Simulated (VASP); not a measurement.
Wanted: the native input for a VASP 6.6.1 run.

| Item | Value |
| --- | --- |
| Task | single point |
| Functional | LDA |
| Potentials or basis | VASP PAW LDA potentials, release 64 (Ca_sv, Ga_d, Si, H) |
| Cutoff | 520 eV |
| k mesh | 12 × 12 × 8 |
| Occupations | gaussian, width 0.03 eV |
| Spin | no spin polarisation |
| Dipole correction | no |
| Further INCAR settings | ALGO = Fast; EDIFF = 1e-06; NBANDS = 22 |

The structure of CaGaSiH lies in POSCAR:

```
CaGaSiH
1.0
    4.2064039731      0.0000000000      0.0000000000
   -2.1032019866      3.6428526993      0.0000000000
    0.0000000000      0.0000000000      4.5052707597
Ca Ga Si H
1 1 1 1
Direct
    0.3333333333      0.6666666667      0.0000000000
    0.0000000000      0.0000000000      0.5568000000
    0.6666666667      0.3333333333      0.4337000000
    0.0000000000      0.0000000000      0.9250000000
```

One way to write it, as run:

INCAR

```
SYSTEM = CaGaSiH
  ALGO = Fast
  EDIFF = 1E-6
  ENCUT = 520
  GGA = CA
  ISIF = 2
  ISMEAR = 0
  LASPH = .TRUE.
  LCHARG = .TRUE.
  LELF = .TRUE.
  LREAL = .FALSE.
  LVHAR = .TRUE.
  LWAVE = .FALSE.
  NBANDS = 22
  NELM = 80
  PREC = Accurate
  SIGMA = 0.03
```

KPOINTS

```
k-points
0
G
  12 12 8
  0 0 0
```

Potentials or basis: VASP PAW LDA potentials, release 64 (Ca_sv, Ga_d, Si, H).

The run is started by

```sh
$ cat potpaw_LDA.64/Ca_sv/POTCAR potpaw_LDA.64/Ga_d/POTCAR potpaw_LDA.64/Si/POTCAR potpaw_LDA.64/H/POTCAR > POTCAR
$ mpirun -np 1 vasp_std > vasp.out
```

Results of the run:

| Item | Value |
| --- | --- |
| Pressure | -5.5 GPa |
| Largest force | 0.430 eV/Å |
| Band gap on the k mesh | none (metal or under the smearing width) |

It took 4.9 min on 1 thread of Intel(R) Xeon(R) Platinum 8559C (Emerald Rapids), with other jobs on the host, peak memory 0.33 GiB.
